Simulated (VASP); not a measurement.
# TaO2 (P4_2/mnm) in VASP: single point with PBEsol

Aim: the single point of TaO2 with PBEsol.

All numbers are computed with VASP 6.6.1; they aren't measurements. Logs are shortened: lines on timing, memory, paths and dates and some standing lists are left out, and cuts for length are marked.

### 1 The cell of the first run

Symmetry: P4_2/mnm, No. 136, tetragonal system. The conventional cell has a = 4.555 Å, b = 4.555 Å, c = 2.623 Å, α = 90.00°, β = 90.00°, γ = 90.00°. Ta (site symmetry mmm) has 6 O at 1.85 to 1.90 Å within 2.4 Å. Within 2.4 Å of O (site symmetry m2m) lie 3 Ta at 1.85 to 1.90 Å.

### 2 Single point, PBEsol (strain -0.080 along x and y, -0.080 along z)

INCAR reads:

```
SYSTEM = TaO2
PREC     = Accurate       ! precision mode
ENCUT    = 700            ! plane-wave cutoff, eV
EDIFF    = 1E-6           ! SCF threshold, eV
ISMEAR   = 0              ! smearing method
SIGMA    = 0.15           ! smearing width, eV
LREAL    = .FALSE.        ! projectors in reciprocal space
LASPH    = .TRUE.         ! aspherical terms in the spheres
NELM     = 120            ! most SCF steps
ALGO     = Normal         ! electronic algorithm
ISIF     = 2              ! what is computed and relaxed
LWAVE    = .FALSE.        ! write WAVECAR
LCHARG   = .FALSE.        ! write CHGCAR
GGA      = PS             ! functional
NBANDS   = 34             ! bands
GGA_COMPAT= .FALSE.
```

KPOINTS reads:

```
regular mesh
0
G
  10 10 16
  0 0 0
```

POSCAR reads:

```
TaO2
1.0
    4.5548691946      0.0000000000      0.0000000000
    0.0000000000      4.5548691946      0.0000000000
    0.0000000000      0.0000000000      2.6227582083
Ta O
2 4
Direct
    0.0000000000      0.0000000000      0.5000000000
    0.5000000000      0.5000000000      0.0000000000
    0.7134360094      0.2865639906      0.5000000000
    0.2865639906      0.7134360094      0.5000000000
    0.2134360094      0.2134360094      0.0000000000
    0.7865639906      0.7865639906      0.0000000000
```

Potentials or basis: VASP PAW PBE potentials, release 64 (Ta_sv_GW, O).

Run with:

```sh
$ cat potpaw_PBE.64/Ta_sv_GW/POTCAR potpaw_PBE.64/O/POTCAR > POTCAR
$ mpirun -np 1 vasp_std > vasp.out
```

OUTCAR:

```text
SYSTEM = TaO2
   PREC = Accurate
   ENCUT = 700
   EDIFF = 1E-6
   ISMEAR = 0
   LREAL = .FALSE.
   LASPH = .TRUE.
   NELM = 120
   ISIF = 2
   GGA = PS

 ion  position               nearest neighbor table
   1  0.000  0.000  0.500-   3 1.85   4 1.85   5 1.90   6 1.90   5 1.90   6 1.90
   2  0.500  0.500  0.000-   5 1.85   6 1.85   3 1.90   4 1.90   3 1.90   4 1.90
   3  0.713  0.287  0.500-   1 1.85   2 1.90   2 1.90
   4  0.287  0.713  0.500-   1 1.85   2 1.90   2 1.90
   5  0.213  0.213  0.000-   2 1.85   1 1.90   1 1.90
   6  0.787  0.787  0.000-   2 1.85   1 1.90   1 1.90

  LATTYP: Found a simple tetragonal cell.
 ALAT       =     4.5548691946
 C/A-ratio  =     0.5758141664

  Lattice vectors:

 A1 = (   4.5548691946,   0.0000000000,   0.0000000000)
 A2 = (   0.0000000000,   4.5548691946,   0.0000000000)
 A3 = (   0.0000000000,   0.0000000000,   2.6227582083)

Analysis of symmetry for initial positions (statically):
=====================================================================
 Subroutine PRICEL returns:
 Original cell was already a primitive cell.

 Routine SETGRP: Setting up the symmetry group for a
 simple tetragonal supercell.

 Subroutine GETGRP returns: Found 16 space group operations
 (whereof  8 operations were pure point group operations)
 out of a pool of 16 trial point group operations.

The static configuration has the point symmetry D_2h.
 The point group associated with its full space group is D_4h.

Analysis of symmetry for dynamics (positions and initial velocities):
=====================================================================
 Subroutine PRICEL returns:
 Original cell was already a primitive cell.

 Routine SETGRP: Setting up the symmetry group for a
 simple tetragonal supercell.

 Subroutine GETGRP returns: Found 16 space group operations
 (whereof  8 operations were pure point group operations)
 out of a pool of 16 trial point group operations.

The dynamic configuration has the point symmetry D_2h.
 The point group associated with its full space group is D_4h.

 Subroutine INISYM returns: Found 16 space group operations
 (whereof  8 operations are pure point group operations),
 and found     1 'primitive' translations

----------------------------------------------------------------------------------------
[... 101 lines left out ...]
   EDIFF  = 0.1E-05   stopping-criterion for ELM
   LREAL  =      F    real-space projection
   EDIFFG = 0.1E-04   stopping-criterion for IOM
   NSW    =      0    number of steps for IOM
   IBRION =     -1    ionic relax: 0-MD 1-quasi-New 2-CG
   NFREE  =      0    steps in history (QN), initial steepest desc. (CG)
   ISIF   =      2    stress and relaxation
   ISYM   =      2    0-nonsym 1-usesym 2-fastsym
   POTIM  = 0.5000    time-step for ionic-motion
   TEBEG  =    0.0;   TEEND  =   0.0 temperature during run
   PSTRESS=    0.0 pullay stress
   NELECT =      50.0000    total number of electrons
   NUPDOWN=      -1.0000    fix difference up-down
   EMIN   =  10.00;   EMAX   =-10.00  energy-range for DOS
   EFERMI =   0.00;   METHOD = LEGACY
   ISMEAR =     0;   SIGMA  =   0.15  broadening in eV -4-tet -1-fermi 0-gaus
   EFERMI_NEDOS =   21; number of points for ismear=-14 and -15
   IALGO  =     38    algorithm
   IMIX   =      4    mixing-type and parameters
     AMIX     =   0.40;   BMIX     =  1.00
     AMIX_MAG =   1.60;   BMIX_MAG =  1.00
  volume/ion in A,a.u.               =       9.07        61.20
  Fermi-wavevector in a.u.,A,eV,Ry     =   1.591579  3.007648 34.465231  2.533123
  Thomas-Fermi vector in A             =   2.690097
   LORBIT       =      0    0 simple, 1 ext, 2 COOP (PROOUT), +10 PAW based schemes
   GGA     = PS    functional components
   LHFCALC =     F    Hartree Fock is set to
   AEXX    =    0.0000 exact exchange contribution
   IVDW    =     0    specifies the selected vdW correction
   LEPSILON=     F    determine dielectric tensor
   LRPA    =     F    only Hartree local field effects (RPA)
 non-spin polarized calculation
 Gauss-broadening in eV      SIGMA  =   0.15
  energy-cutoff  :      700.00
  volume of cell :       54.41
 maximum number of plane-waves:      2311
 NGX is ok and might be reduce to    40
   NGX = 19   NGY = 19   NGZ = 11

 number of electron      49.9999997 magnetization

 Free energy of the ion-electron system (eV)
  ---------------------------------------------------
  ext. energy  EPLUGINS =         0.00000000
  ---------------------------------------------------
  free energy    TOTEN  =       -62.20592175 eV

  energy without entropy =      -62.18665136  energy(sigma->0) =      -62.19628655

 E-fermi :  11.8447     XC(G=0): -13.3848

 val. band max:       11.8236453197   @ k =   0.5000   0.3000   0.5000
 cond. band min:      11.8520705636   @ k =   0.2000   0.2000   0.3750
 fundamental gap:      0.0284252439
 Fermi energy:        11.8446575199

 k-point     1 :       0.0000    0.0000    0.0000
  band No.  band energies     occupation
      1     -57.2519      2.00000
      2     -57.2268      2.00000
      3     -24.7880      2.00000
      4     -24.7880      2.00000
      5     -24.1748      2.00000
      6     -24.1748      2.00000
[... 877 lines left out ...]
     33      20.1496      0.00000
     34      20.2485      0.00000

 [... further k-points ...]

------------------------ aborting loop because EDIFF is reached ----------------------------------------

  FORCE on cell =-STRESS in cart. coord.  units (eV):
  Direction    XX          YY          ZZ          XY          YZ          ZX
  --------------------------------------------------------------------------------------
  -------------------------------------------------------------------------------------
  Total       40.7314917     40.7314917     41.4507385     -0.0000000      0.0000000      0.0000000
  in kB     1199.3082564   1199.3082564   1220.4859400     -0.0000000      0.0000000      0.0000000
  external PRESSURE =    1206.3674842 kB  Pullay stress =       0.0000000 kB

 VOLUME and BASIS-vectors are now :
 -----------------------------------------------------------------------------
  energy-cutoff  :      700.00
  volume of cell :       54.41
      direct lattice vectors                 reciprocal lattice vectors
     4.554869195  0.000000000  0.000000000     0.219545273  0.000000000  0.000000000
     0.000000000  4.554869195  0.000000000     0.000000000  0.219545273  0.000000000
     0.000000000  0.000000000  2.622758208     0.000000000  0.000000000  0.381277998

 POSITION                                       TOTAL-FORCE (eV/Angst)
 -----------------------------------------------------------------------------------
      0.00000      0.00000      1.31138        -0.000000     -0.000000     -0.000000
      2.27743      2.27743      0.00000        -0.000000     -0.000000     -0.000000
      3.24961      1.30526      1.31138         0.722045     -0.722045      0.000000
      1.30526      3.24961      1.31138        -0.722045      0.722045     -0.000000
      0.97217      0.97217      0.00000         0.722045      0.722045     -0.000000
      3.58270      3.58270      0.00000        -0.722045     -0.722045      0.000000
 -----------------------------------------------------------------------------------
    total drift:                               -0.000000      0.000000     -0.000000

  FREE ENERGIE OF THE ION-ELECTRON SYSTEM (eV)
  ---------------------------------------------------
  free  energy   TOTEN  =       -62.2059217511 eV

  energy  without entropy=      -62.1866513568  energy(sigma->0) =      -62.19628655
```

OSZICAR:

```text
N       E                     dE             d eps       ncg     rms          rms(c)
DAV:   1     0.503238799845E+03    0.50324E+03   -0.37550E+04 12852   0.192E+03
DAV:   2    -0.383784841301E+02   -0.54162E+03   -0.52409E+03 16516   0.455E+02
DAV:   3    -0.717699639776E+02   -0.33391E+02   -0.33137E+02 16814   0.109E+02
DAV:   4    -0.727773089191E+02   -0.10073E+01   -0.10069E+01 16584   0.156E+01
DAV:   5    -0.727875787586E+02   -0.10270E-01   -0.10269E-01 16764   0.176E+00    0.110E+02
DAV:   6    -0.622959568183E+02    0.10492E+02   -0.37976E+01 14604   0.376E+01    0.131E+02
DAV:   7    -0.625064764162E+02   -0.21052E+00   -0.14867E+00 15514   0.689E+00    0.112E+02
DAV:   8    -0.625937854603E+02   -0.87309E-01   -0.10315E+00 14472   0.645E+00    0.163E+02
DAV:   9    -0.633803785580E+02   -0.78659E+00   -0.75732E+00 14398   0.191E+01    0.723E+02
DAV:  10    -0.623283382696E+02    0.10520E+01   -0.23078E+00 13576   0.121E+01    0.134E+02
DAV:  11    -0.622096954964E+02    0.11864E+00   -0.88980E-01 14640   0.608E+00    0.198E+01
DAV:  12    -0.622061210554E+02    0.35744E-02   -0.57691E-02 14620   0.165E+00    0.139E+01
DAV:  13    -0.622062509642E+02   -0.12991E-03   -0.10521E-03 16824   0.212E-01    0.113E+01
DAV:  14    -0.622059268012E+02    0.32416E-03   -0.21422E-03 14650   0.331E-01    0.285E+00
DAV:  15    -0.622059190588E+02    0.77424E-05   -0.11699E-04 15090   0.794E-02    0.794E-01
DAV:  16    -0.622059205113E+02   -0.14525E-05   -0.11510E-05 15782   0.216E-02    0.484E-01
DAV:  17    -0.622059218830E+02   -0.13717E-05   -0.20816E-06 10318   0.109E-02    0.871E-02
DAV:  18    -0.622059217511E+02    0.13184E-06   -0.22284E-07  7208   0.339E-03
   1 F= -.62205922E+02 E0= -.62196287E+02  d E =-.192704E-01
```

It took 5.5 min on 1 thread of Intel Xeon Platinum 8559C (Emerald Rapids), shared host; peak memory 0.53 GiB.

Results:

```yaml
Free_energy: -62.2059 eV
Pressure: 120.6 GPa
Largest_force: 1.021 eV/Å
Band_gap_on_the_k_mesh: zero (bands 25 and 26 overlap by 3.72 eV)
```

Forces in eV/Å, atoms in the order of the input:
```
Ta   0.000  0.000  0.000
Ta   0.000  0.000  0.000
O    0.722 -0.722  0.000
O   -0.722  0.722  0.000
O    0.722  0.722  0.000
O   -0.722 -0.722  0.000
```

Stress tensor (GPa, compression positive):
```
119.93   0.00   0.00
  0.00 119.93   0.00
  0.00   0.00 122.05
```

Caveat: the cell differs from its parent crystal (strain -0.080 along x and y, -0.080 along z); the cell stands under pressure; the PAW data sets were made with another functional, which shifts forces and pressure a little; spin-orbit coupling is left out, which moves the levels of the heavy elements.

The gap in the log of VASP goes by the Fermi energy; the results here count the filled bands.